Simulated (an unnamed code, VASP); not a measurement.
# BeS in two plane-wave programs, part 2 of 2

One calculation is typed for both programs; each brings its own data sets and cutoff. How far apart do they land?

VASP 6.6.1 and the unnamed code.

So far. Step 2 (VASP: single point, PBE): The run ends at a pressure of 9.26 GPa. Step 3 (unnamed code: single point, PBE): The run ends at a pressure of 9.06 GPa.

The database entry behind the starting cell differs from later determinations by our own check (0.1 to 0.3 % short, probably kX units), so it need not match the best structure at ambient conditions.

**6. VASP: single point, r2SCAN**

Level of this step: r2SCAN; plane waves and PAW (S_GW, Be_GW) (VASP).

A single point gives forces, pressure and levels at one fixed geometry, so differences don't come from the geometry; what else differs is listed under the comparison. The cell compared in this pair holds 28.52 Å³, against 26.81 Å³ for the pair before.

INCAR

```
SYSTEM = BeS
PREC = Accurate
ENCUT = 350
EDIFF = 1E-06
NELM = 100
ISMEAR = 0
SIGMA = 0.05
LREAL = .FALSE.
ALGO = Normal
METAGGA = R2SCAN
LASPH = .TRUE.
NBANDS = 10
LWAVE = .FALSE.
LCHARG = .FALSE.
KPAR = 8
```

POSCAR

```
BeS
1.0
    0.0000000000      2.4250000000      2.4250000000
    2.4250000000      0.0000000000      2.4250000000
    2.4250000000      2.4250000000      0.0000000000
S Be
1 1
Direct
    0.7500000000      0.7500000000      0.7500000000
    0.0000000000      0.0000000000      0.0000000000
```

KPOINTS

```
Automatic mesh
0
Gamma
4 4 4
0 0 0
```

Potentials, in the order of the species: S_GW and Be_GW (PBE family, release 64).

Command:

```console
$ mpirun -np 8 vasp_std
```

Numbers of over 12 decimals in the logs are rounded to 6 here.

The program printed:

```text
[banner, memory and clock lines left out]
running    8 mpi-ranks, on    1 nodes
[...]
[... a notice as in an earlier step ...]

|                                                                             |
|               ----> ADVICE to this user running VASP <----                  |
|                                                                             |
|     You enforced a specific xc type in the INCAR file but a different       |
|     [... a line on the potential file left out ...]
|     I HOPE YOU KNOW WHAT YOU ARE DOING!                                     |
|                                                                             |

 LDA part: xc-table for (None), standard interpolation
 POSCAR, INCAR and KPOINTS ok, starting setup
[...]
entering main loop
       N       E                     dE             d eps       ncg     rms          rms(c)
DAV:   1     0.693669331300E+01    0.69367E+01   -0.33829E+03   160   0.543E+02
DAV:   2    -0.155538784746E+02   -0.22491E+02   -0.21990E+02   240   0.106E+02
DAV:   3    -0.162295970372E+02   -0.67572E+00   -0.67507E+00   198   0.172E+01
DAV:   4    -0.162389687742E+02   -0.93717E-02   -0.93695E-02   228   0.219E+00
[...]
DAV:  10    -0.146806826749E+02   -0.39356E-04   -0.63325E-05   190   0.665E-02    0.360E-03
DAV:  11    -0.146806837993E+02   -0.11244E-05   -0.18168E-06   192   0.899E-03    0.171E-03
DAV:  12    -0.146806846570E+02   -0.85773E-06   -0.10705E-07   104   0.263E-03
   1 F= -.14680685E+02 E0= -.14680685E+02  d E =-.466969E-12
```

Parts of OUTCAR (step 6):

```text
  Total        0.3339010      0.3339010      0.3339010      0.0000000      0.0000000     -0.0000000
  in kB       18.7569880     18.7569880     18.7569880      0.0000000      0.0000000     -0.0000000
  external PRESSURE =      18.7569880 kB  Pullay stress =       0.0000000 kB

 POSITION                                       TOTAL-FORCE (eV/Angst)
 -----------------------------------------------------------------------------------
      3.63750      3.63750      3.63750        -0.000000     -0.000000     -0.000000
      0.00000      0.00000      0.00000         0.000000      0.000000      0.000000
 -----------------------------------------------------------------------------------
    total drift:                               -0.000000     -0.000000     -0.000000

  FREE ENERGIE OF THE ION-ELECTRON SYSTEM (eV)
  ---------------------------------------------------
  free  energy   TOTEN  =       -14.6806846570 eV

  energy  without entropy=      -14.6806846570  energy(sigma->0) =      -14.68068466

[... 1 part as in an earlier step ...]

[... 2 further parts left out ...]
[key lines of the parts left out:]
E-fermi :   3.8325
```

The run ends at a pressure of 1.88 GPa.

**7. The unnamed code: single point, r2SCAN**

The same cell, functional, mesh and smearing now go to the unnamed code, which takes its cutoff from its data sets.

input.yaml

```yaml
crystal:
  lattice:
    - [0.0, 2.425, 2.425]
    - [2.425, 0.0, 2.425]
    - [2.425, 2.425, 0.0]
  atoms:
    - { symbol: S, position: [0.75, 0.75, 0.75] }
    - { symbol: Be, position: [0.0, 0.0, 0.0] }
hamiltonian:
  xc: r2scan
  pseudopotentials: { kind: paw }
kpoints:
  mp_grid: { grid: [4, 4, 4] }
scf:
  occupations: { method: gaussian, width: 0.05 }
  n_extra_bands: 4
output:
  forces: true
  stress: true
  eigenvalues: true
  write_density: true
  write_potential: true
  elf: true
  volumetric_format: npy
```

Command:

```console
$ dft run input.yaml --threads 2 --pin off --max-ram 4608MiB --backend cpu --events-out ev --progress --plain --runs-dir out
```

The program printed:

```text
[...]
Crystal: 2 atoms, lattice volume = 28.521 Å³
Basis set: ecut = 500 eV, 725 PW (Γ), exchange–correlation on 108×108×108 points (64 copies of the dense FFT grid, shifted against one another)
Bands: 8, of which v1, the nominal top of the filled ones, is band 4 counted from 1 (3 counted from 0)
Symmetry: 24 space group operations
[...]
k-points: 8 of 64 (time reversal used)
[...]
Free energy (F): -1001.547609 eV
[...]
Internal energy: -1001.547609 eV  (E = F + TS)
E sigma→0 (E₀):  -1001.547609 eV
Fermi energy:    6.925808 eV
[...]
--- Stress (GPa, compression-positive) ---
        1.681905      -0.000000      -0.000000
       -0.000000       1.681905       0.000000
        0.000000       0.000000       1.681905
  P = ⅓ Tr σ = 1.6819 GPa (16.819 kbar)
--- Band table (eV; the first three rows and the last of 8) ---
[...]
[key lines of the parts left out:]
SCF converged after 6 iterations
```

Elapsed: 1.1 s, on 2 threads of Intel Xeon 6975P-C (Granite Rapids), shared host; peak memory 0.37 GiB.

The run ends at a pressure of 1.68 GPa.

**8. Differences**

What differs besides the data sets and the points named for the pairs above, as far as they apply: VASP keeps PBE cores, the unnamed code makes them for the functional; the cutoff is 500 eV in the unnamed code and 350 eV in VASP. Total energies have different zeros and are not compared.

Compared:

```csv
quantity,unnamed code,VASP,difference
gap on the k mesh (eV),3.551,3.564,-0.012
```

**9. Outcome**

| Quantity | Value |
| --- | --- |
| difference in gap on the k mesh (single point, PBE) | 0.0036 eV |
| difference in gap on the k mesh (single point, r2SCAN) | -0.012 eV |

**Reading.** The difference in gap on the k mesh is -0.012 eV (single point, r2SCAN), within the 0.08 eV picked in this series as the mark of a large difference. For single point, PBE: no further run halves the difference in gap on the k mesh; only the unnamed code's side was varied. The all-electron run, which needs no data set, lies 0.0052 eV from VASP and 0.0016 eV from the unnamed code's PAW result, so it sides with the unnamed code. Differences of this kind measure data sets and numerical settings, not the functional's error against experiment.

[Lines on the potential files, build, host, timing and source positions are cut from VASP's logs without a mark.]

[Logs are printed without paths, hosts, clocks, repeated set-up lines and the standing remarks that a program may print on its own settings, such as how far it seeks lower states.]

[Hosts, paths, dates, database ids (printed as entryN), source tags and the programs' standing remarks are cut or masked in the printed files.]
